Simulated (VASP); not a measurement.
# Mo2N (R-3m) in VASP: a series of runs

The runs below take Mo2N through single point, with PBEsol.

Program: VASP 6.6.1. These are calculated values, not measurements. Logs are shortened: lines on timing, memory, paths and dates and some standing lists are left out, and cuts for length are marked.

## (1) The cell of the first run

Symmetry: R-3m, No. 166, trigonal system. Conventional cell: a = 2.874 Å, b = 2.874 Å, c = 14.775 Å, α = 90.00°, β = 90.00°, γ = 120.00°. Mo (site symmetry 3m) has 3 N at 2.13 Å and 9 Mo at 2.81 to 2.87 Å within 2.9 Å. Within 2.9 Å of N (site symmetry -3m) lie 6 Mo at 2.13 Å and 6 N at 2.87 Å.

## (2) Single point, PBEsol

INCAR

```
  ALGO = Normal
  EDIFF = 1E-6
  ENCUT = 520
  GGA = PS
  ISIF = 2
  ISMEAR = 0
  LASPH = True
  LCHARG = True
  LELF = True
  LREAL = False
  LVHAR = True
  LWAVE = False
  NBANDS = 24
  NELM = 100
  PREC = Accurate
  SIGMA = 0.1
```

KPOINTS

```
k-points
0
Gamma
  18 18 18
```

POSCAR

```
Mo2N
1.0
    1.4370541395      0.8296835943      4.9251273242
   -1.4370541395      0.8296835943      4.9251273242
    0.0000000000     -1.6593671885      4.9251273242
Mo N
2 1
Direct
    0.2432557722      0.2432557722      0.2432557722
    0.7567442278      0.7567442278      0.7567442278
    0.0000000000      0.0000000000      0.0000000000
```

Potentials or basis: VASP PAW PBE potentials, release 64 (Mo_sv, N).

Run with:

```
$ cat potpaw_PBE.64/Mo_sv/POTCAR potpaw_PBE.64/N/POTCAR > POTCAR
$ mpirun -np 1 vasp_std > vasp.out
```

OUTCAR:

```text
EDIFF = 1E-6
   ENCUT = 520
   GGA = PS
   ISIF = 2
   ISMEAR = 0
   LASPH = True
   LREAL = False
   NELM = 100
   PREC = Accurate

 ion  position               nearest neighbor table
   1  0.243  0.243  0.243-   3 2.13   3 2.13   3 2.13   2 2.81   2 2.81   2 2.81   2 3.14   2 3.14
                             2 3.14
   2  0.757  0.757  0.757-   3 2.13   3 2.13   3 2.13   1 2.81   1 2.81   1 2.81   1 3.14   1 3.14
                             1 3.14
   3  0.000  0.000  0.000-   2 2.13   1 2.13   2 2.13   2 2.13   1 2.13   1 2.13

  LATTYP: Found a trigonal (rhomboedric) cell.
 ALAT       =     5.1971510105
 COS(alpha) =     0.8470865864

  Lattice vectors:

 A1 = (   1.4370541395,   0.8296835943,   4.9251273242)
 A2 = (  -1.4370541395,   0.8296835943,   4.9251273242)
 A3 = (   0.0000000000,  -1.6593671885,   4.9251273242)

Analysis of symmetry for initial positions (statically):
=====================================================================
 Subroutine PRICEL returns:
 Original cell was already a primitive cell.

 Routine SETGRP: Setting up the symmetry group for a
 trigonal (rhombohedral) supercell.

 Subroutine GETGRP returns: Found 12 space group operations
 (whereof 12 operations were pure point group operations)
 out of a pool of 12 trial point group operations.

The static configuration has the point symmetry D_3d.

Analysis of symmetry for dynamics (positions and initial velocities):
=====================================================================
 Subroutine PRICEL returns:
 Original cell was already a primitive cell.

 Routine SETGRP: Setting up the symmetry group for a
 trigonal (rhombohedral) supercell.

 Subroutine GETGRP returns: Found 12 space group operations
 (whereof 12 operations were pure point group operations)
 out of a pool of 12 trial point group operations.

The dynamic configuration has the point symmetry D_3d.

 Subroutine INISYM returns: Found 12 space group operations
 (whereof 12 operations are pure point group operations),
 and found     1 'primitive' translations

----------------------------------------------------------------------------------------

                                     Primitive cell

  volume of cell :      35.2334

  direct lattice vectors                    reciprocal lattice vectors
     1.437054140  0.829683594  4.925127324     0.347934003  0.200879791  0.067680145
    -1.437054140  0.829683594  4.925127324    -0.347934003  0.200879791  0.067680145
     0.000000000 -1.659367189  4.925127324     0.000000000 -0.401759581  0.067680145

  length of vectors
     5.197151011  5.197151011  5.197151010     0.407420376  0.407420376  0.407420376

  position of ions in fractional coordinates (direct lattice)
     0.243255772  0.243255772  0.243255772
     0.756744228  0.756744228  0.756744228
     0.000000000  0.000000000  0.000000000

  ion indices of the primitive-cell ions
   primitive index   ion index
                 1           1
                 2           2
                 3           3

----------------------------------------------------------------------------------------

 KPOINTS: k-points

Automatic generation of k-mesh.
 Grid dimensions read from file:
 generate k-points for:   18   18   18

 Generating k-lattice:

  Cartesian coordinates                     Fractional coordinates (reciprocal lattice)
     0.019329667  0.011159988  0.003760008     0.055555556  0.000000000  0.000000000
    -0.019329667  0.011159988  0.003760008     0.000000000  0.055555556  0.000000000
     0.000000000 -0.022319977  0.003760008     0.000000000  0.000000000  0.055555556

  Length of vectors
     0.022634465  0.022634465  0.022634465

  Shift w.r.t. Gamma in fractional coordinates (k-lattice)
     0.000000000  0.000000000  0.000000000

 Subroutine IBZKPT returns following result:
 ===========================================

 Found    580 irreducible k-points:

 Following reciprocal coordinates:
            Coordinates               Weight
  0.000000  0.000000  0.000000      1.000000
  0.055556 -0.000000  0.000000      6.000000
  0.111111 -0.000000  0.000000      6.000000
  0.166667  0.000000  0.000000      6.000000
  0.222222  0.000000  0.000000      6.000000
  0.277778 -0.000000  0.000000      6.000000
[... 16 lines left out ...]
 -0.277778  0.055556 -0.000000     12.000000
 -0.222222  0.055556 -0.000000     12.000000
 [... further k-points ...]
   k-points           NKPTS =    580   k-points in BZ     NKDIM =    580   number of bands    NBANDS=     24
   number of dos      NEDOS =    301   number of ions     NIONS =      3
   total plane-waves  NPLWV =  64000
   dimension x,y,z NGX =    40 NGY =   40 NGZ =   40
   dimension x,y,z NGXF=    80 NGYF=   80 NGZF=   80
   ions per type =               2   1
   NGX,Y,Z   is equivalent  to a cutoff of  12.80, 12.80, 12.80 a.u.
   NGXF,Y,Z  is equivalent  to a cutoff of  25.59, 25.59, 25.59 a.u.
 SYSTEM =  unknown system
   PREC   = accura    normal or accurate (medium, high low for compatibility)
   ISTART =      0    job   : 0-new  1-cont  2-samecut
   ICHARG =      2    charge: 1-file 2-atom 10-const
   ISPIN  =      1    spin polarized calculation?
   LNONCOLLINEAR =      F non collinear calculations
   LSORBIT =      F    spin-orbit coupling
   LASPH  =      T    aspherical Exc in radial PAW
   ENCUT  =  520.0 eV  38.22 Ry    6.18 a.u.   9.66  9.66  9.66*2*pi/ulx,y,z
   NELM   =    100;   NELMIN=  2; NELMDL= -5     # of ELM steps
   EDIFF  = 0.1E-05   stopping-criterion for ELM
   LREAL  =      F    real-space projection
   EDIFFG = 0.1E-04   stopping-criterion for IOM
   NSW    =      0    number of steps for IOM
   IBRION =     -1    ionic relax: 0-MD 1-quasi-New 2-CG
   NFREE  =      0    steps in history (QN), initial steepest desc. (CG)
   ISIF   =      2    stress and relaxation
   ISYM   =      2    0-nonsym 1-usesym 2-fastsym
   POTIM  = 0.5000    time-step for ionic-motion
   TEBEG  =    0.0;   TEEND  =   0.0 temperature during run
   PSTRESS=    0.0 pullay stress
   NELECT =      33.0000    total number of electrons
   NUPDOWN=      -1.0000    fix difference up-down
   EMIN   =  10.00;   EMAX   =-10.00  energy-range for DOS
   EFERMI =   0.00;   METHOD = LEGACY
   ISMEAR =     0;   SIGMA  =   0.10  broadening in eV -4-tet -1-fermi 0-gaus
   EFERMI_NEDOS =   21; number of points for ismear=-14 and -15
   IALGO  =     38    algorithm
   IMIX   =      4    mixing-type and parameters
     AMIX     =   0.40;   BMIX     =  1.00
     AMIX_MAG =   1.60;   BMIX_MAG =  1.00
  volume/ion in A,a.u.               =      11.74        79.26
  Fermi-wavevector in a.u.,A,eV,Ry     =   1.601750  3.026868 34.907143  2.565603
  Thomas-Fermi vector in A             =   2.698679
   LORBIT       =      0    0 simple, 1 ext, 2 COOP (PROOUT), +10 PAW based schemes
   GGA     = PS    functional components
   LHFCALC =     F    Hartree Fock is set to
   AEXX    =    0.0000 exact exchange contribution
   IVDW    =     0    specifies the selected vdW correction
   LEPSILON=     F    determine dielectric tensor
   LRPA    =     F    only Hartree local field effects (RPA)
 non-spin polarized calculation
 Gauss-broadening in eV      SIGMA  =   0.10
  energy-cutoff  :      520.00
  volume of cell :       35.23
 maximum number of plane-waves:       973
   NGX = 19   NGY = 19   NGZ = 19

 number of electron      33.0000001 magnetization

 Free energy of the ion-electron system (eV)
  ---------------------------------------------------
  ext. energy  EPLUGINS =         0.00000000
  ---------------------------------------------------
  free energy    TOTEN  =       -33.27955184 eV

  energy without entropy =      -33.27080358  energy(sigma->0) =      -33.27517771

 E-fermi :  12.9460     XC(G=0): -13.8447

 val. band max:       12.9452020200   @ k =  -0.3333   0.5000   0.3333
 cond. band min:      12.9470311977   @ k =  -0.1111   0.3333   0.1111
 fundamental gap:      0.0018291777
 Fermi energy:        12.9459552013

 k-point     1 :       0.0000    0.0000    0.0000
  band No.  band energies     occupation
      1     -48.4188      2.00000
      2     -48.2580      2.00000
      3     -23.0943      2.00000
      4     -22.0568      2.00000
      5     -22.0568      2.00000
      6     -22.0361      2.00000
[... 16 lines left out ...]
     23      16.7432      0.00000
     24      19.6735      0.00000

 k-point     2 :       0.0556   -0.0000    0.0000
  band No.  band energies     occupation
      1     -48.4137      2.00000
      2     -48.2552      2.00000
      3     -23.0814      2.00000
      4     -22.0989      2.00000
      5     -22.0632      2.00000
      6     -22.0254      2.00000
[... 16 lines left out ...]
     23      16.7900      0.00000
     24      20.0145      0.00000

 k-point     3 :       0.1111   -0.0000    0.0000
  band No.  band energies     occupation
      1     -48.3990      2.00000
      2     -48.2474      2.00000
      3     -23.0434      2.00000
      4     -22.1880      2.00000
      5     -22.0814      2.00000
      6     -22.0620      2.00000
[... 16 lines left out ...]
     23      16.9375      0.00000
     24      20.8470      0.00000

 k-point     4 :       0.1667    0.0000    0.0000
  band No.  band energies     occupation
      1     -48.3760      2.00000
      2     -48.2358      2.00000
      3     -22.9830      2.00000
      4     -22.3132      2.00000
      5     -22.1984      2.00000
      6     -22.1092      2.00000
[... 16 lines left out ...]
     23      17.1843      0.00000
     24      21.8878      0.00000

 k-point     5 :       0.2222    0.0000    0.0000
  band No.  band energies     occupation
      1     -48.3470      2.00000
      2     -48.2222      2.00000
      3     -22.9045      2.00000
      4     -22.4615      2.00000
      5     -22.3620      2.00000
      6     -22.1430      2.00000
[... 451 lines left out ...]
 k-point    22 :      -0.3333    0.0556   -0.0000
  band No.  band energies     occupation
      1     -48.2666      2.00000
      2     -48.1923      2.00000
      3     -22.8148      2.00000
      4     -22.7858      2.00000
      5     -22.6369      2.00000
      6     -22.2505      2.00000
[... 16 lines left out ...]
     23      18.3771      0.00000
     24      23.0212      0.00000

 k-point    23 :      -0.2778    0.0556   -0.0000
  band No.  band energies     occupation
      1     -48.2973      2.00000
      2     -48.2007      2.00000
      3     -22.7778      2.00000
      4     -22.6843      2.00000
      5     -22.6109      2.00000
      6     -22.2155      2.00000
[... 16 lines left out ...]
     23      18.0073      0.00000
     24      23.1632      0.00000

 k-point    24 :      -0.2222    0.0556   -0.0000
  band No.  band energies     occupation
      1     -48.3294      2.00000
      2     -48.2130      2.00000
      3     -22.8622      2.00000
      4     -22.5392      2.00000
      5     -22.4604      2.00000
      6     -22.1770      2.00000
[... 16 lines left out ...]
     23      17.7233      0.00000
     24      23.2333      0.00000

 [... further k-points ...]
[... 5 lines left out ...]
  --------------------------------------------------------------------------------------
  -------------------------------------------------------------------------------------
  Total        0.1344673      0.1344673      0.1364483      0.0000000      0.0000000      0.0000000
  in kB        6.1146701      6.1146701      6.2047527      0.0000000      0.0000000      0.0000000
  external PRESSURE =       6.1446976 kB  Pullay stress =       0.0000000 kB

 VOLUME and BASIS-vectors are now :
 -----------------------------------------------------------------------------
  energy-cutoff  :      520.00
  volume of cell :       35.23
      direct lattice vectors                 reciprocal lattice vectors
     1.437054140  0.829683594  4.925127324     0.347934003  0.200879791  0.067680145
    -1.437054140  0.829683594  4.925127324    -0.347934003  0.200879791  0.067680145
     0.000000000 -1.659367189  4.925127324     0.000000000 -0.401759581  0.067680145

 POSITION                                       TOTAL-FORCE (eV/Angst)
 -----------------------------------------------------------------------------------
      0.00000      0.00000      3.59420         0.000000     -0.000000     -0.025608
      0.00000      0.00000     11.18119         0.000000      0.000000      0.025608
      0.00000      0.00000      0.00000         0.000000      0.000000      0.000000
 -----------------------------------------------------------------------------------
    total drift:                               -0.000000      0.000000     -0.000000

  FREE ENERGIE OF THE ION-ELECTRON SYSTEM (eV)
  ---------------------------------------------------
  free  energy   TOTEN  =       -33.2795518422 eV

  energy  without entropy=      -33.2708035840  energy(sigma->0) =      -33.27517771
```

Wall time 9.3 min (1 thread of Intel Xeon 6975P-C (Granite Rapids), shared host); peak memory 0.56 GiB.

Results:

| Item | Value |
| --- | --- |
| Free energy | -33.2796 eV |
| Pressure | 0.6 GPa |
| Largest force | 0.026 eV/Å |
| Band gap on the k mesh | zero (an odd number of electrons leaves a band half filled) |

Forces in eV/Å, atoms in the order of the input:
```
Mo   0.000  0.000 -0.026
Mo   0.000  0.000  0.026
N    0.000  0.000  0.000
```

Levels at points of the mesh, in eV from the Fermi level:
| k point | band 13 | band 14 | band 15 | band 16 | band 17 | band 18 | band 19 | band 20 |
| --- | --- | --- | --- | --- | --- | --- | --- | --- |
| (0.00, 0.00, 0.00) | -3.98 | -1.77 | -1.55 | -1.55 | -0.31 | 0.47 | 0.47 | 1.05 |
| (0.50, 0.00, 0.00) | -4.29 | -3.03 | -1.29 | -1.02 | -0.42 | 2.85 | 2.95 | 3.02 |
| (0.50, 0.50, 0.00) | -5.01 | -2.75 | -0.78 | 0.27 | 1.58 | 2.19 | 3.08 | 3.36 |
| (0.50, 0.50, 0.50) | -4.15 | -1.98 | -1.51 | -1.51 | -0.38 | -0.38 | 0.44 | 1.09 |

Caveat: the PAW data sets were made with another functional, which shifts forces and pressure a little.

## (3) Single point, PBEsol (biaxial strain in the a-b plane: +2.0 %, then relaxed in part)

INCAR

```
SYSTEM = Mo2N
PREC     = Accurate       ! precision mode
ENCUT    = 520            ! plane-wave cutoff, eV
EDIFF    = 1E-6           ! SCF threshold, eV
ISMEAR   = 0              ! smearing method
SIGMA    = 0.1            ! smearing width, eV
LREAL    = .FALSE.        ! projectors in reciprocal space
LASPH    = .TRUE.         ! aspherical terms in the spheres
NELM     = 100            ! most SCF steps
ALGO     = Normal         ! electronic algorithm
ISIF     = 2              ! what is computed and relaxed
LWAVE    = .FALSE.        ! write WAVECAR
LCHARG   = .TRUE.         ! write CHGCAR
GGA      = PS             ! functional
LELF     = .TRUE.         ! ELF
LVHAR    = .TRUE.       
NBANDS   = 60             ! bands
```

KPOINTS

```
regular mesh
0
G
  15 15 4
  0 0 0
```

POSCAR

```
Mo2N
1.0
    2.9315904446      0.0000000000      0.0000000000
   -1.4657952223      2.5388317985      0.0000000000
    0.0000000000      0.0000000000     14.5016007538
Mo N
6 3
Direct
    0.3333333333      0.6666666667      0.9102183727
    0.0000000000      0.0000000000      0.7564482939
    0.0000000000      0.0000000000      0.2435517061
    0.6666666667      0.3333333333      0.0897816273
    0.6666666667      0.3333333333      0.5768850394
    0.3333333333      0.6666666667      0.4231149606
    0.0000000000      0.0000000000      0.0000000000
    0.6666666667      0.3333333333      0.3333333333
    0.3333333333      0.6666666667      0.6666666667
```

Potentials or basis: VASP PAW PBE potentials, release 64 (Mo_sv, N).

Run with:

```
$ cat potpaw_PBE.64/Mo_sv/POTCAR potpaw_PBE.64/N/POTCAR > POTCAR
$ mpirun -np 1 vasp_std > vasp.out
```

OUTCAR:

```text
SYSTEM = Mo2N
   PREC = Accurate
   ENCUT = 520
   EDIFF = 1E-6
   ISMEAR = 0
   LREAL = .FALSE.
   LASPH = .TRUE.
   NELM = 100
   ISIF = 2
   GGA = PS

 ion  position               nearest neighbor table
   1  0.333  0.667  0.910-   7 2.14   7 2.14   7 2.14   2 2.80   2 2.80   2 2.80   4 3.11   4 3.11
                             4 3.11
   2  0.000  0.000  0.756-   9 2.14   9 2.14   9 2.14   1 2.80   1 2.80   1 2.80   5 3.11   5 3.11
                             5 3.11
   3  0.000  0.000  0.244-   8 2.14   8 2.14   8 2.14   4 2.80   4 2.80   4 2.80   6 3.11   6 3.11
                             6 3.11
   4  0.667  0.333  0.090-   7 2.14   7 2.14   7 2.14   3 2.80   3 2.80   3 2.80   1 3.11   1 3.11
[... 1747 lines left out ...]
  external PRESSURE =     -55.5334087 kB  Pullay stress =       0.0000000 kB

 VOLUME and BASIS-vectors are now :
 -----------------------------------------------------------------------------
  energy-cutoff  :      520.00
  volume of cell :      107.93
      direct lattice vectors                 reciprocal lattice vectors
     2.931590445  0.000000000  0.000000000     0.341111768  0.196940971  0.000000000
    -1.465795222  2.538831798  0.000000000     0.000000000  0.393881942  0.000000000
     0.000000000  0.000000000 14.501600754     0.000000000  0.000000000  0.068957905

 POSITION                                       TOTAL-FORCE (eV/Angst)
 -----------------------------------------------------------------------------------
     -0.00000      1.69255     13.19962         0.000000     -0.000000     -0.024698
      0.00000      0.00000     10.96971        -0.000000     -0.000000      0.024698
      0.00000      0.00000      3.53189         0.000000      0.000000     -0.024698
      1.46580      0.84628      1.30198        -0.000000      0.000000      0.024698
      1.46580      0.84628      8.36576         0.000000      0.000000     -0.024698
     -0.00000      1.69255      6.13584        -0.000000      0.000000      0.024698
      0.00000      0.00000      0.00000        -0.000000      0.000000      0.000000
      1.46580      0.84628      4.83387         0.000000      0.000000     -0.000000
     -0.00000      1.69255      9.66773        -0.000000      0.000000      0.000000
 -----------------------------------------------------------------------------------
    total drift:                                0.000000     -0.000000      0.000000

  FREE ENERGIE OF THE ION-ELECTRON SYSTEM (eV)
  ---------------------------------------------------
  free  energy   TOTEN  =       -99.7203776130 eV

  energy  without entropy=      -99.6922844463  energy(sigma->0) =      -99.70633103
```

OSZICAR:

```text
N       E                     dE             d eps       ncg     rms          rms(c)
DAV:   1     0.120305941110E+04    0.12031E+04   -0.60682E+04 12000   0.174E+03
DAV:   2    -0.449518302081E+02   -0.12480E+04   -0.12144E+04 13008   0.544E+02
DAV:   3    -0.108472713788E+03   -0.63521E+02   -0.61868E+02 15668   0.113E+02
DAV:   4    -0.109963739003E+03   -0.14910E+01   -0.14650E+01 14636   0.150E+01
DAV:   5    -0.110004863503E+03   -0.41124E-01   -0.40731E-01 15092   0.209E+00    0.578E+01
DAV:   6    -0.100945685218E+03    0.90592E+01   -0.65440E+01 14276   0.316E+01    0.161E+01
DAV:   7    -0.999664768276E+02    0.97921E+00   -0.10348E+01 13876   0.120E+01    0.949E+00
DAV:   8    -0.997243532997E+02    0.24212E+00   -0.14453E+00 15020   0.576E+00    0.967E-01
DAV:   9    -0.997233545823E+02    0.99872E-03   -0.13781E-01 14440   0.144E+00    0.521E-01
DAV:  10    -0.997208962315E+02    0.24584E-02   -0.34017E-02 14592   0.783E-01    0.172E-01
DAV:  11    -0.997204141239E+02    0.48211E-03   -0.58657E-03 14464   0.253E-01    0.528E-02
DAV:  12    -0.997203791754E+02    0.34949E-04   -0.56091E-04 14868   0.102E-01    0.148E-02
DAV:  13    -0.997203780998E+02    0.10756E-05   -0.29038E-05 13716   0.289E-02    0.546E-03
DAV:  14    -0.997203776130E+02    0.48689E-06   -0.25081E-06 11320   0.624E-03
   1 F= -.99720378E+02 E0= -.99706331E+02  d E =-.280932E-01
```

Wall time 5.7 min (1 thread of Intel Xeon 6975P-C (Granite Rapids), shared host); peak memory 0.56 GiB.

Results:

```yaml
Free_energy: -99.7204 eV
Pressure: -5.6 GPa
Largest_force: 0.025 eV/Å
Band_gap_on_the_k_mesh: zero (an odd number of electrons leaves a band half filled)
```

Forces on the atoms (eV/Å):
```
Mo   0.000  0.000 -0.025
Mo   0.000  0.000  0.025
Mo   0.000  0.000 -0.025
Mo   0.000  0.000  0.025
Mo   0.000  0.000 -0.025
Mo   0.000  0.000  0.025
N    0.000  0.000  0.000
N    0.000  0.000  0.000
N    0.000  0.000  0.000
```

Caveat: the cell differs from its parent crystal (biaxial strain in the a-b plane: +2.0 %, then relaxed in part); the PAW data sets were made with another functional, which shifts forces and pressure a little.

[end of part 1 of 2]
